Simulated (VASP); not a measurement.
# VSe2 (P-3m1) in VASP: single point with PBEsol+D3(BJ)+U

Aim: the single point of VSe2 with PBEsol+D3(BJ)+U.

Everything below comes from runs of VASP 6.6.1. Logs are shortened: lines on timing, memory, paths and dates and some standing lists are left out, and cuts for length are marked.

## Step 1: The cell of the first run

Symmetry: P-3m1, No. 164, trigonal system. Conventional cell: a = 3.355 Å, b = 3.355 Å, c = 6.134 Å, α = 90.00°, β = 90.00°, γ = 120.00°. Within 3.4 Å of V (site symmetry -3m) lie 6 Se at 2.47 Å and 6 V at 3.35 Å. Within 3.4 Å of Se (site symmetry 3m) lie 3 V at 2.47 Å and 6 Se at 3.35 Å.

## Step 2: Single point, PBEsol+D3(BJ)+U, collinear spin, antiferromagnetic start

File INCAR:

```
  PREC = Accurate
  ENCUT = 500
  EDIFF = 1E-6
  ISMEAR = 0
  SIGMA = 0.1
  LREAL = False
  LASPH = True
  NELM = 200
  ALGO = Normal
  ISIF = 2
  LWAVE = False
  LCHARG = True
  ISPIN = 2
  MAGMOM = 1 -1 0 0 0 0
  LORBIT = 11
  LMAXMIX = 4
  LDAU = True
  LDAUTYPE = 2
  LDAUL = 2 -1
  LDAUU = 3.25 0
  LDAUJ = 0 0
  LDAUPRINT = 1
  GGA = PS
  IVDW = 12
  LELF = True
  LVHAR = True
  NBANDS = 38
  GGA_COMPAT = False
```

File KPOINTS:

```
regular mesh
0
Gamma
  6 4 4
```

File POSCAR:

```
VSe2
1.0
    3.3550000000      0.0000000000      0.0000000000
    0.0000000000      5.8110304590      0.0000000000
    0.0000000000      0.0000000000      6.1340000000
V Se
2 4
Direct
    0.0000000000      0.0000000000      0.0000000000
    0.5000000000      0.5000000000      0.0000000000
    0.0000000000      0.3333333330      0.2500000000
    0.5000000000      0.1666666670      0.7500000000
    0.5000000000      0.8333333330      0.2500000000
    1.0000000000      0.6666666670      0.7500000000
```

Potentials or basis: VASP PAW PBE potentials, release 64 (V_sv, Se).

Started as:

```
cat potpaw_PBE.64/V_sv/POTCAR potpaw_PBE.64/Se/POTCAR > POTCAR
mpirun -np 1 vasp_std > vasp.out
```

OUTCAR:

```text
PREC = Accurate
   ENCUT = 500
   EDIFF = 1E-6
   ISMEAR = 0
   LREAL = False
   LASPH = True
   NELM = 200
   ISIF = 2
   ISPIN = 2
   LORBIT = 11
   GGA = PS
   IVDW = 12
 IVDW          = 12

 ion  position               nearest neighbor table
   1  0.000  0.000  0.000-   3 2.47   6 2.47   5 2.47   4 2.47   4 2.47   5 2.47
   2  0.500  0.500  0.000-   4 2.47   5 2.47   3 2.47   6 2.47   3 2.47   6 2.47
   3  0.000  0.333  0.250-   1 2.47   2 2.47   2 2.47
   4  0.500  0.167  0.750-   2 2.47   1 2.47   1 2.47
   5  0.500  0.833  0.250-   2 2.47   1 2.47   1 2.47
   6  0.000  0.667  0.750-   1 2.47   2 2.47   2 2.47

  LATTYP: Found a simple orthorhombic cell.
 ALAT       =     3.3550000000
 B/A-ratio  =     1.7320508075
 C/A-ratio  =     1.8283159463

  Lattice vectors:

 A1 = (   3.3550000000,   0.0000000000,   0.0000000000)
 A2 = (   0.0000000000,   5.8110304590,   0.0000000000)
 A3 = (   0.0000000000,   0.0000000000,   6.1340000000)

Analysis of symmetry for initial positions (statically):
=====================================================================
 Subroutine PRICEL returns following result:

  LATTYP: Found a hexagonal cell.
 ALAT       =     3.3550000000
 C/A-ratio  =     1.8283159463
[... 12 lines left out ...]
 Subroutine GETGRP returns: Found  4 space group operations
 (whereof  4 operations were pure point group operations)
 out of a pool of  8 trial point group operations.

The static configuration has the point symmetry C_2h.

Analysis of symmetry for dynamics (positions and initial velocities):
=====================================================================
 Subroutine PRICEL returns following result:

  LATTYP: Found a hexagonal cell.
 ALAT       =     3.3550000000
 C/A-ratio  =     1.8283159463
[... 12 lines left out ...]
 Subroutine GETGRP returns: Found  4 space group operations
 (whereof  4 operations were pure point group operations)
 out of a pool of  8 trial point group operations.

The dynamic configuration has the point symmetry C_2h.

Analysis of structural, dynamic, and magnetic symmetry:
=====================================================================
 Subroutine PRICEL returns following result:

  LATTYP: Found a hexagonal cell.
 ALAT       =     3.3550000000
 C/A-ratio  =     1.8283159463
[... 12 lines left out ...]
 Subroutine GETGRP returns: Found  4 space group operations
 (whereof  4 operations were pure point group operations)
 out of a pool of  8 trial point group operations.

The overall configuration has the point symmetry C_2h.

 Subroutine INISYM returns: Found  4 space group operations
 (whereof  4 operations are pure point group operations),
 and found     2 'primitive' translations

----------------------------------------------------------------------------------------

                                     Primitive cell

  volume of cell :      59.7943

  direct lattice vectors                    reciprocal lattice vectors
    -3.355000000  0.000000000  0.000000000    -0.298062593 -0.172086518  0.000000000
     1.677500000 -2.905515230  0.000000000    -0.000000000 -0.344173037  0.000000000
     0.000000000  0.000000000  6.134000000     0.000000000  0.000000000  0.163025758

  length of vectors
[... 151 lines left out ...]
  o =  0.0834  v =  0.0000  0.0000  0.0000  0.0000  0.0000  0.0000 -0.5362  0.4007  0.0000 -0.7429      0.0000  0.0000  0.0000  0.0000  0.0000  0.0000  0.0000  0.0000  0.0000  0.0000
  o =  0.0968  v =  0.0000  0.0000  0.0000  0.0000  0.0000 -0.8930 -0.0000  0.0000 -0.4500 -0.0000      0.0000  0.0000  0.0000  0.0000  0.0000  0.0000  0.0000  0.0000  0.0000  0.0000
  o =  0.2850  v =  0.0000  0.0846 -0.5631  0.0000  0.8220  0.0000  0.0000  0.0000  0.0000  0.0000      0.0000  0.0000  0.0000  0.0000  0.0000  0.0000  0.0000  0.0000  0.0000  0.0000
  o =  0.2928  v =  0.0000  0.0000  0.0000  0.0000  0.0000  0.0000 -0.8243 -0.0588 -0.0000  0.5631      0.0000  0.0000  0.0000  0.0000  0.0000  0.0000  0.0000  0.0000  0.0000  0.0000
  o =  0.3030  v =  0.9542  0.0000  0.0000  0.2993 -0.0000  0.0000  0.0000  0.0000  0.0000  0.0000      0.0000  0.0000  0.0000  0.0000  0.0000  0.0000  0.0000  0.0000  0.0000  0.0000
  o =  0.3100  v =  0.0000  0.0000  0.0000  0.0000  0.0000 -0.4500 -0.0000 -0.0000  0.8930  0.0000      0.0000  0.0000  0.0000  0.0000  0.0000  0.0000  0.0000  0.0000  0.0000  0.0000
  o =  0.3833  v =  0.0000  0.9220 -0.2686 -0.0000 -0.2789  0.0000  0.0000  0.0000  0.0000  0.0000      0.0000  0.0000  0.0000  0.0000  0.0000  0.0000  0.0000  0.0000  0.0000  0.0000
  o =  0.4014  v =  0.2993 -0.0000  0.0000 -0.9542  0.0000  0.0000  0.0000  0.0000  0.0000  0.0000      0.0000  0.0000  0.0000  0.0000  0.0000  0.0000  0.0000  0.0000  0.0000  0.0000
  o =  0.7923  v =  0.0000 -0.3779 -0.7815  0.0000 -0.4965  0.0000  0.0000  0.0000  0.0000  0.0000      0.0000  0.0000  0.0000  0.0000  0.0000  0.0000  0.0000  0.0000  0.0000  0.0000

atom =   2  type =  1  l = 2

 onsite density matrix

spin component  1

  0.1400  0.0000  0.0000 -0.0857  0.0000
  0.0000  0.2251  0.0072 -0.0000 -0.0984
  0.0000  0.0072  0.0691 -0.0000 -0.0129
 -0.0857 -0.0000 -0.0000  0.2668  0.0000
  0.0000 -0.0984 -0.0129  0.0000  0.1475

spin component  2

  0.3118 -0.0000 -0.0000 -0.0281 -0.0000
 -0.0000  0.4410  0.1254  0.0000  0.0699
 -0.0000  0.1254  0.6019  0.0000  0.2042
 -0.0281  0.0000  0.0000  0.3926  0.0000
 -0.0000  0.0699  0.2042  0.0000  0.4177

 occupancies and eigenvectors

  o =  0.0654  v =  0.0000 -0.1819 -0.9143  0.0000 -0.3618  0.0000  0.0000  0.0000  0.0000  0.0000      0.0000  0.0000  0.0000  0.0000  0.0000  0.0000  0.0000  0.0000  0.0000  0.0000
  o =  0.0834  v = -0.0000  0.5362 -0.4007 -0.0000  0.7429  0.0000  0.0000  0.0000  0.0000  0.0000      0.0000  0.0000  0.0000  0.0000  0.0000  0.0000  0.0000  0.0000  0.0000  0.0000
  o =  0.0968  v = -0.8930 -0.0000 -0.0000 -0.4500 -0.0000  0.0000  0.0000  0.0000  0.0000  0.0000      0.0000  0.0000  0.0000  0.0000  0.0000  0.0000  0.0000  0.0000  0.0000  0.0000
  o =  0.2850  v =  0.0000  0.0000  0.0000  0.0000  0.0000  0.0000  0.0846 -0.5631 -0.0000  0.8220      0.0000  0.0000  0.0000  0.0000  0.0000  0.0000  0.0000  0.0000  0.0000  0.0000
  o =  0.2928  v = -0.0000  0.8243  0.0588  0.0000 -0.5631  0.0000  0.0000  0.0000  0.0000  0.0000      0.0000  0.0000  0.0000  0.0000  0.0000  0.0000  0.0000  0.0000  0.0000  0.0000
  o =  0.3030  v =  0.0000  0.0000  0.0000  0.0000  0.0000  0.9542  0.0000 -0.0000  0.2993 -0.0000      0.0000  0.0000  0.0000  0.0000  0.0000  0.0000  0.0000  0.0000  0.0000  0.0000
  o =  0.3100  v = -0.4500 -0.0000 -0.0000  0.8930  0.0000  0.0000  0.0000  0.0000  0.0000  0.0000      0.0000  0.0000  0.0000  0.0000  0.0000  0.0000  0.0000  0.0000  0.0000  0.0000
  o =  0.3833  v =  0.0000  0.0000  0.0000  0.0000  0.0000 -0.0000  0.9220 -0.2686  0.0000 -0.2789      0.0000  0.0000  0.0000  0.0000  0.0000  0.0000  0.0000  0.0000  0.0000  0.0000
  o =  0.4014  v =  0.0000  0.0000  0.0000  0.0000  0.0000 -0.2993 -0.0000  0.0000  0.9542  0.0000      0.0000  0.0000  0.0000  0.0000  0.0000  0.0000  0.0000  0.0000  0.0000  0.0000
  o =  0.7923  v =  0.0000  0.0000  0.0000  0.0000  0.0000  0.0000 -0.3779 -0.7815  0.0000 -0.4965      0.0000  0.0000  0.0000  0.0000  0.0000  0.0000  0.0000  0.0000  0.0000  0.0000

 number of electron      50.0000029 magnetization      -0.0000000

 Free energy of the ion-electron system (eV)
  ---------------------------------------------------
  ext. energy  EPLUGINS =         0.00000000
  ---------------------------------------------------
  free energy    TOTEN  =       -32.74464771 eV

  energy without entropy =      -32.73124965  energy(sigma->0) =      -32.73794868

 E-fermi :   5.2095     XC(G=0): -10.5310

 val. band max:        5.1855976277   @ k =   0.1667   0.2500   0.5000
 cond. band min:       5.2283225487   @ k =   0.3333   0.5000   0.2500
 fundamental gap:      0.0427249210
 Fermi energy:         5.2095235561

 spin component 1

 k-point     1 :       0.0000    0.0000    0.0000
  band No.  band energies     occupation
      1     -60.0027      1.00000
      2     -58.6932      1.00000
      3     -34.1266      1.00000
      4     -33.9194      1.00000
      5     -33.8066      1.00000
      6     -33.1881      1.00000
[... 1913 lines left out ...]
     36      11.3863      0.00000
     37      12.4197      0.00000

 [... further k-points ...]

 [bands above 37 left out]

------------------------ aborting loop because EDIFF is reached ----------------------------------------

 Edisp (eV)   -2.36900

 E8    (eV) :    -1.5434

  FORCE on cell =-STRESS in cart. coord.  units (eV):
  Direction    XX          YY          ZZ          XY          YZ          ZX
  --------------------------------------------------------------------------------------
  -------------------------------------------------------------------------------------
  Total      -0.40552     0.53193     0.94311     0.00000     0.68772     0.00000
  in kB      -5.43298     7.12647    12.63519     0.00000     9.21366     0.00000
  external pressure =        4.78 kB  Pullay stress =        0.00 kB

 VOLUME and BASIS-vectors are now :
 -----------------------------------------------------------------------------
  energy-cutoff  :      500.00
  volume of cell :      119.59
      direct lattice vectors                 reciprocal lattice vectors
     3.355000000  0.000000000  0.000000000     0.298062593  0.000000000  0.000000000
     0.000000000  5.811030459  0.000000000     0.000000000  0.172086518  0.000000000
     0.000000000  0.000000000  6.134000000     0.000000000  0.000000000  0.163025758

 POSITION                                       TOTAL-FORCE (eV/Angst)
 -----------------------------------------------------------------------------------
      0.00000      0.00000      0.00000         0.000000      0.000000      0.000000
      1.67750      2.90552      0.00000         0.000000      0.000000     -0.000000
      0.00000      1.93701      1.53350         0.000000      0.103502      0.544025
      1.67750      0.96851      4.60050         0.000000     -0.103502     -0.544025
      1.67750      4.84253      1.53350         0.000000      0.103502      0.544025
      0.00000      3.87402      4.60050        -0.000000     -0.103502     -0.544025
 -----------------------------------------------------------------------------------
    total drift:                                0.000000     -0.000000     -0.000000

  FREE ENERGIE OF THE ION-ELECTRON SYSTEM (eV)
  ---------------------------------------------------
  free  energy   TOTEN  =       -35.1136506219 eV

  energy  without entropy=      -35.1002525662  energy(sigma->0) =      -35.10695159

 total charge

# of ion       s       p       d       tot
------------------------------------------
    1        2.256   6.233   2.983  11.473
    2        2.256   6.233   2.983  11.473
    3        1.481   2.340   0.049   3.869
    4        1.481   2.340   0.049   3.869
    5        1.481   2.340   0.049   3.869
    6        1.481   2.340   0.049   3.869
--------------------------------------------------
tot         10.435  21.824   6.163  38.423

 magnetization (x)

# of ion       s       p       d       tot
------------------------------------------
    1        0.011   0.017   1.305   1.333
    2       -0.011  -0.017  -1.305  -1.333
    3        0.000   0.044  -0.003   0.042
    4       -0.000  -0.044   0.003  -0.042
    5       -0.000  -0.044   0.003  -0.042
    6        0.000   0.044  -0.003   0.042
--------------------------------------------------
tot          0.000   0.000   0.000   0.000
```

Run time: 39 min. Hardware: 1 thread of Intel Xeon Platinum 8488C (Sapphire Rapids), shared host; peak memory 0.48 GiB.

What came out:

| Quantity | Value |
| --- | --- |
| Free energy | -35.1137 eV |
| Pressure | 0.5 GPa |
| Largest force | 0.554 eV/Å |
| Band gap on the k mesh | zero (filled and empty bands overlap) |
| Net moment | 0.00 μB per cell |
| Site moments | V +1.33, -1.33; Se +0.04, -0.04 (each value once) μB |
| Valence electrons inside the program's atomic spheres | V 11.47; Se 3.87 |
| Dispersion energy per atom | -0.395 eV |

Forces in eV/Å, atoms in the order of the input:
```
V    0.000  0.000  0.000
V    0.000  0.000  0.000
Se   0.000  0.104  0.544
Se   0.000 -0.104 -0.544
Se   0.000  0.104  0.544
Se   0.000 -0.104 -0.544
```

Stress tensor (GPa, compression positive):
```
-0.54  0.00  0.00
 0.00  0.71  0.92
 0.00  0.92  1.26
```

Eigenvalues of the final occupation matrices:
```
    site  spin  trace               eigenvalues
site 1 d     1   2.17  0.29 0.30 0.38 0.40 0.79
site 1 d     2   0.85  0.07 0.08 0.10 0.29 0.31
site 2 d     1   0.85  0.07 0.08 0.10 0.29 0.31
site 2 d     2   2.17  0.29 0.30 0.38 0.40 0.79
```

Caveat: the PAW data sets were made with another functional, which shifts forces and pressure a little.
